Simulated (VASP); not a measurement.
# YIn (P4/mmm) in VASP: further runs

The runs below take YIn through single point, with PBEsol.

Everything below comes from runs of VASP 6.6.1. Logs are shortened: lines on timing, memory, paths and dates and some standing lists are left out, and cuts for length are marked.

## 1. The cell of the first run

Symmetry: P4/mmm, No. 123, tetragonal system. The conventional cell has a = 3.513 Å, b = 3.513 Å, c = 4.160 Å, α = 90.00°, β = 90.00°, γ = 90.00°. Within 4.3 Å of Y (site symmetry 4/mmm) lie 8 In at 3.24 Å and 6 Y at 3.51 to 4.16 Å. In (site symmetry 4/mmm) has 8 Y at 3.24 Å and 6 In at 3.51 to 4.16 Å within 4.3 Å.

## 2. Single point, PBEsol

File INCAR:

```
SYSTEM = YIn
ALGO     = Normal         ! electronic algorithm
EDIFF    = 1E-6           ! SCF threshold, eV
ENCUT    = 520            ! plane-wave cutoff, eV
GGA      = PS             ! functional
ISIF     = 2              ! what is computed and relaxed
ISMEAR   = -1             ! smearing method
LASPH    = .True.         ! aspherical terms in the spheres
LCHARG   = .True.         ! write CHGCAR
LELF     = .True.         ! ELF
LREAL    = .False.        ! projectors in reciprocal space
LVHAR    = .True.       
LWAVE    = .False.        ! write WAVECAR
NBANDS   = 19             ! bands
NELM     = 100            ! most SCF steps
PREC     = Accurate       ! precision mode
SIGMA    = 0.1            ! smearing width, eV
```

File KPOINTS:

```
k-points
0
Gamma
  8 8 7
  0 0 0
```

File POSCAR:

```
YIn
1.0
    3.5126701892      0.0000000000      0.0000000000
    0.0000000000      3.5126701892      0.0000000000
    0.0000000000      0.0000000000      4.1597065686
Y In
1 1
Direct
    0.0000000000      0.0000000000      0.0000000000
    0.5000000000      0.5000000000      0.5000000000
```

Potentials or basis: VASP PAW PBE potentials, release 64 (Y_sv, In_d).

The run is started by

```console
> cat potpaw_PBE.64/Y_sv/POTCAR potpaw_PBE.64/In_d/POTCAR > POTCAR
> mpirun -np 1 vasp_std > vasp.out
```

OUTCAR:

```text
SYSTEM = YIn
   EDIFF = 1E-6
   ENCUT = 520
   GGA = PS
   ISIF = 2
   ISMEAR = -1
   LASPH = .True.
   LREAL = .False.
   NELM = 100
   PREC = Accurate

 ion  position               nearest neighbor table
   1  0.000  0.000  0.000-   2 3.24   2 3.24   2 3.24   2 3.24   2 3.24   2 3.24   2 3.24   2 3.24

   2  0.500  0.500  0.500-   1 3.24   1 3.24   1 3.24   1 3.24   1 3.24   1 3.24   1 3.24   1 3.24

  LATTYP: Found a simple tetragonal cell.
 ALAT       =     3.5126701892
 C/A-ratio  =     1.1842007204

  Lattice vectors:

 A1 = (   3.5126701892,   0.0000000000,   0.0000000000)
 A2 = (   0.0000000000,   3.5126701892,   0.0000000000)
 A3 = (   0.0000000000,   0.0000000000,   4.1597065686)

Analysis of symmetry for initial positions (statically):
=====================================================================
 Subroutine PRICEL returns:
 Original cell was already a primitive cell.

 Routine SETGRP: Setting up the symmetry group for a
 simple tetragonal supercell.

 Subroutine GETGRP returns: Found 16 space group operations
 (whereof 16 operations were pure point group operations)
 out of a pool of 16 trial point group operations.

The static configuration has the point symmetry D_4h.

Analysis of symmetry for dynamics (positions and initial velocities):
=====================================================================
 Subroutine PRICEL returns:
 Original cell was already a primitive cell.

 Routine SETGRP: Setting up the symmetry group for a
 simple tetragonal supercell.

 Subroutine GETGRP returns: Found 16 space group operations
 (whereof 16 operations were pure point group operations)
 out of a pool of 16 trial point group operations.

The dynamic configuration has the point symmetry D_4h.

 Subroutine INISYM returns: Found 16 space group operations
 (whereof 16 operations are pure point group operations),
 and found     1 'primitive' translations

----------------------------------------------------------------------------------------

                                     Primitive cell

  volume of cell :      51.3260

  direct lattice vectors                    reciprocal lattice vectors
     3.512670189  0.000000000  0.000000000     0.284683715  0.000000000  0.000000000
     0.000000000  3.512670189  0.000000000     0.000000000  0.284683715  0.000000000
     0.000000000  0.000000000  4.159706569     0.000000000  0.000000000  0.240401572

  length of vectors
     3.512670189  3.512670189  4.159706569     0.284683715  0.284683715  0.240401572

  position of ions in fractional coordinates (direct lattice)
     0.000000000  0.000000000  0.000000000
     0.500000000  0.500000000  0.500000000

  ion indices of the primitive-cell ions
   primitive index   ion index
                 1           1
                 2           2

----------------------------------------------------------------------------------------

 KPOINTS: k-points

Automatic generation of k-mesh.
 Grid dimensions read from file:
 generate k-points for:    8    8    7

 Generating k-lattice:

  Cartesian coordinates                     Fractional coordinates (reciprocal lattice)
     0.035585464  0.000000000  0.000000000     0.125000000  0.000000000  0.000000000
     0.000000000  0.035585464  0.000000000     0.000000000  0.125000000  0.000000000
     0.000000000  0.000000000  0.034343082     0.000000000  0.000000000  0.142857143

  Length of vectors
     0.035585464  0.035585464  0.034343082

  Shift w.r.t. Gamma in fractional coordinates (k-lattice)
     0.000000000  0.000000000  0.000000000

 Subroutine IBZKPT returns following result:
 ===========================================

 Found     60 irreducible k-points:

 Following reciprocal coordinates:
            Coordinates               Weight
  0.000000  0.000000  0.000000      1.000000
  0.125000  0.000000  0.000000      4.000000
  0.250000  0.000000  0.000000      4.000000
  0.375000  0.000000  0.000000      4.000000
  0.500000  0.000000  0.000000      2.000000
  0.125000  0.125000  0.000000      4.000000
[... 16 lines left out ...]
  0.375000  0.125000  0.142857     16.000000
  0.500000  0.125000  0.142857      8.000000
 [... further k-points ...]
   k-points           NKPTS =     60   k-points in BZ     NKDIM =     60   number of bands    NBANDS=     19
   number of dos      NEDOS =    301   number of ions     NIONS =      2
   total plane-waves  NPLWV =  25088
   dimension x,y,z NGX =    28 NGY =   28 NGZ =   32
   dimension x,y,z NGXF=    56 NGYF=   56 NGZF=   64
   ions per type =               1   1
   NGX,Y,Z   is equivalent  to a cutoff of  13.25, 13.25, 12.79 a.u.
   NGXF,Y,Z  is equivalent  to a cutoff of  26.50, 26.50, 25.58 a.u.
 SYSTEM =  YIn
   PREC   = accura    normal or accurate (medium, high low for compatibility)
   ISTART =      0    job   : 0-new  1-cont  2-samecut
   ICHARG =      2    charge: 1-file 2-atom 10-const
   ISPIN  =      1    spin polarized calculation?
   LNONCOLLINEAR =      F non collinear calculations
   LSORBIT =      F    spin-orbit coupling
   LASPH  =      T    aspherical Exc in radial PAW
   ENCUT  =  520.0 eV  38.22 Ry    6.18 a.u.   6.53  6.53  7.73*2*pi/ulx,y,z
   NELM   =    100;   NELMIN=  2; NELMDL= -5     # of ELM steps
   EDIFF  = 0.1E-05   stopping-criterion for ELM
   LREAL  =      F    real-space projection
   EDIFFG = 0.1E-04   stopping-criterion for IOM
   NSW    =      0    number of steps for IOM
   IBRION =     -1    ionic relax: 0-MD 1-quasi-New 2-CG
   NFREE  =      0    steps in history (QN), initial steepest desc. (CG)
   ISIF   =      2    stress and relaxation
   ISYM   =      2    0-nonsym 1-usesym 2-fastsym
   POTIM  = 0.5000    time-step for ionic-motion
   TEBEG  =    0.0;   TEEND  =   0.0 temperature during run
   PSTRESS=    0.0 pullay stress
   NELECT =      24.0000    total number of electrons
   NUPDOWN=      -1.0000    fix difference up-down
   EMIN   =  10.00;   EMAX   =-10.00  energy-range for DOS
   EFERMI =   0.00;   METHOD = LEGACY
   ISMEAR =    -1;   SIGMA  =   0.10  broadening in eV -4-tet -1-fermi 0-gaus
   EFERMI_NEDOS =   21; number of points for ismear=-14 and -15
   IALGO  =     38    algorithm
   IMIX   =      4    mixing-type and parameters
     AMIX     =   0.40;   BMIX     =  1.00
     AMIX_MAG =   1.60;   BMIX_MAG =  1.00
  volume/ion in A,a.u.               =      25.66       173.18
  Fermi-wavevector in a.u.,A,eV,Ry     =   1.270670  2.401218 21.967996  1.614602
  Thomas-Fermi vector in A             =   2.403645
   LORBIT       =      0    0 simple, 1 ext, 2 COOP (PROOUT), +10 PAW based schemes
   GGA     = PS    functional components
   LHFCALC =     F    Hartree Fock is set to
   AEXX    =    0.0000 exact exchange contribution
   IVDW    =     0    specifies the selected vdW correction
   LEPSILON=     F    determine dielectric tensor
   LRPA    =     F    only Hartree local field effects (RPA)
 non-spin polarized calculation
  energy-cutoff  :      520.00
  volume of cell :       51.33
 maximum number of plane-waves:      1404
 NGX is ok and might be reduce to    28
   NGX = 13   NGY = 13   NGZ = 15

 number of electron      24.0000006 magnetization

 Free energy of the ion-electron system (eV)
  ---------------------------------------------------
  ext. energy  EPLUGINS =         0.00000000
  ---------------------------------------------------
  free energy    TOTEN  =       -10.94136360 eV

  energy without entropy =      -10.89917131  energy(sigma->0) =      -10.92026745

 E-fermi :   6.0201     XC(G=0): -10.5370

 val. band max:        6.0125582902   @ k =   0.5000   0.5000   0.2857
 cond. band min:       6.0500153169   @ k =   0.5000   0.1250   0.4286
 fundamental gap:      0.0374570266
 Fermi energy:         6.0201024225

 k-point     1 :       0.0000    0.0000    0.0000
  band No.  band energies     occupation
      1     -36.6771      2.00000
      2     -16.7206      2.00000
      3     -16.5280      2.00000
      4     -16.5280      2.00000
      5      -8.2956      2.00000
      6      -8.2062      2.00000
[... 11 lines left out ...]
     18      10.3917      0.00000
     19      12.8749      0.00000

 k-point     2 :       0.1250    0.0000    0.0000
  band No.  band energies     occupation
      1     -36.6728      2.00000
      2     -16.7152      2.00000
      3     -16.5886      2.00000
      4     -16.5233      2.00000
      5      -8.2740      2.00000
      6      -8.1918      2.00000
[... 11 lines left out ...]
     18      11.4905      0.00000
     19      13.5494      0.00000

 k-point     3 :       0.2500    0.0000    0.0000
  band No.  band energies     occupation
      1     -36.6624      2.00000
      2     -16.7314      2.00000
      3     -16.7022      2.00000
      4     -16.5117      2.00000
      5      -8.2413      2.00000
      6      -8.1498      2.00000
[... 11 lines left out ...]
     18      12.7200      0.00000
     19      13.6527      0.00000

 k-point     4 :       0.3750    0.0000    0.0000
  band No.  band energies     occupation
      1     -36.6519      2.00000
      2     -16.8700      2.00000
      3     -16.6890      2.00000
      4     -16.5002      2.00000
      5      -8.2245      2.00000
      6      -8.1678      2.00000
[... 11 lines left out ...]
     18      12.7671      0.00000
     19      14.1344      0.00000

 k-point     5 :       0.5000    0.0000    0.0000
  band No.  band energies     occupation
      1     -36.6476      2.00000
      2     -16.9262      2.00000
      3     -16.6836      2.00000
      4     -16.4954      2.00000
      5      -8.2193      2.00000
      6      -8.1752      2.00000
[... 11 lines left out ...]
     18      13.3819      0.00000
     19      14.8378      0.00000
[... 334 lines left out ...]
      2     -16.7270      2.00000
      3     -16.5859      2.00000
      4     -16.5782      2.00000
      5      -8.2467      2.00000
      6      -8.1712      2.00000
[... 11 lines left out ...]
     18      11.1033      0.00000
     19      15.0856      0.00000

 k-point    22 :       0.2500    0.1250    0.1429
  band No.  band energies     occupation
      1     -36.6575      2.00000
      2     -16.7235      2.00000
      3     -16.7107      2.00000
      4     -16.5684      2.00000
      5      -8.2060      2.00000
      6      -8.1574      2.00000
[... 11 lines left out ...]
     18      12.0102      0.00000
     19      14.7511      0.00000

 k-point    23 :       0.3750    0.1250    0.1429
  band No.  band energies     occupation
      1     -36.6472      2.00000
      2     -16.8584      2.00000
      3     -16.6966      2.00000
      4     -16.5550      2.00000
      5      -8.1896      2.00000
      6      -8.1831      2.00000
[... 11 lines left out ...]
     18      13.0422      0.00000
     19      13.8178      0.00000

 k-point    24 :       0.5000    0.1250    0.1429
  band No.  band energies     occupation
      1     -36.6429      2.00000
      2     -16.9136      2.00000
      3     -16.6903      2.00000
      4     -16.5494      2.00000
      5      -8.1942      2.00000
      6      -8.1851      2.00000
[... 11 lines left out ...]
     18      13.1355      0.00000
     19      13.1769      0.00000

 [... further k-points ...]

------------------------ aborting loop because EDIFF is reached ----------------------------------------

  FORCE on cell =-STRESS in cart. coord.  units (eV):
  Direction    XX          YY          ZZ          XY          YZ          ZX
  --------------------------------------------------------------------------------------
  -------------------------------------------------------------------------------------
  Total       -0.1775028     -0.1775028     -0.1865037      0.0000000      0.0000000      0.0000000
  in kB       -5.5408764     -5.5408764     -5.8218456      0.0000000      0.0000000      0.0000000
  external PRESSURE =      -5.6345328 kB  Pullay stress =       0.0000000 kB

 VOLUME and BASIS-vectors are now :
 -----------------------------------------------------------------------------
  energy-cutoff  :      520.00
  volume of cell :       51.33
      direct lattice vectors                 reciprocal lattice vectors
     3.512670189  0.000000000  0.000000000     0.284683715  0.000000000  0.000000000
     0.000000000  3.512670189  0.000000000     0.000000000  0.284683715  0.000000000
     0.000000000  0.000000000  4.159706569     0.000000000  0.000000000  0.240401572

 POSITION                                       TOTAL-FORCE (eV/Angst)
 -----------------------------------------------------------------------------------
      0.00000      0.00000      0.00000         0.000000      0.000000      0.000000
      1.75634      1.75634      2.07985         0.000000      0.000000      0.000000
 -----------------------------------------------------------------------------------
    total drift:                                0.000000      0.000000      0.000000

  FREE ENERGIE OF THE ION-ELECTRON SYSTEM (eV)
  ---------------------------------------------------
  free  energy   TOTEN  =       -10.9413635965 eV

  energy  without entropy=      -10.8991713068  energy(sigma->0) =      -10.92026745
```

It took 42 s on 1 thread of Intel Xeon 6975P-C, shared host; peak memory 0.22 GiB.

Results:

```
Free energy            : -10.9414 eV
Pressure               : -0.6 GPa
Band gap on the k mesh : zero (band 12 reaches 6.21 eV, above the bottom of band 13 at 4.39 eV)
```

Caveat: the PAW data sets were made with another functional, which shifts forces and pressure a little; spin-orbit coupling is left out, which moves the levels of the heavy elements.

## 3. Single point, PBEsol

This run uses another cell than the first one, of 26.32 Å³/atom, 1.026 times its volume.

File INCAR:

```
SYSTEM = YIn
ALGO     = Normal         ! electronic algorithm
EDIFF    = 1E-6           ! SCF threshold, eV
ENCUT    = 520            ! plane-wave cutoff, eV
GGA      = PS             ! functional
ISIF     = 2              ! what is computed and relaxed
ISMEAR   = -1             ! smearing method
LASPH    = .TRUE.         ! aspherical terms in the spheres
LCHARG   = .FALSE.        ! write CHGCAR
LREAL    = .FALSE.        ! projectors in reciprocal space
LWAVE    = .FALSE.        ! write WAVECAR
NBANDS   = 19             ! bands
NELM     = 80             ! most SCF steps
PREC     = Accurate       ! precision mode
SIGMA    = 0.1            ! smearing width, eV
```

File KPOINTS:

```
k-points
0
G
  8 8 7
  0 0 0
```

File POSCAR:

```
YIn
1.0
    3.5424400000      0.0000000000      0.0000000000
    0.0000000000      3.5424400000      0.0000000000
    0.0000000000      0.0000000000      4.1949600000
Y In
1 1
Direct
    0.0000000000      0.0000000000      0.0000000000
    0.5000000000      0.5000000000      0.5000000000
```

Potentials or basis: VASP PAW PBE potentials, release 64 (Y_sv, In_d).

The run is started by

```console
> cat potpaw_PBE.64/Y_sv/POTCAR potpaw_PBE.64/In_d/POTCAR > POTCAR
> mpirun -np 1 vasp_std > vasp.out
```

Wall time 43 s (1 thread of Intel Xeon 6975P-C, shared host); peak memory 0.22 GiB.

It converged, with:

- Free energy: -10.9309 eV
- Pressure: -2.0 GPa
- Band gap on the k mesh: zero (band 12 reaches 6.00 eV, above the bottom of band 13 at 4.17 eV)

Stress tensor (GPa, compression positive):
```
-2.00  0.00  0.00
 0.00 -2.00  0.00
 0.00  0.00 -2.10
```

Levels at points of the mesh, in eV from the Fermi level:
```tsv
k point	band 10	band 11	band 12	band 13	band 14	band 15
(0.00, 0.00, 0.00)	-8.01	-0.53	-0.23	1.23	3.43	3.43
(0.50, 0.00, 0.00)	-5.24	-3.91	-0.55	0.26	1.57	3.57
(0.50, 0.50, 0.00)	-4.42	-1.02	-1.02	0.24	1.48	1.48
```

Caveat: the PAW data sets were made with another functional, which shifts forces and pressure a little; spin-orbit coupling is left out, which moves the levels of the heavy elements.
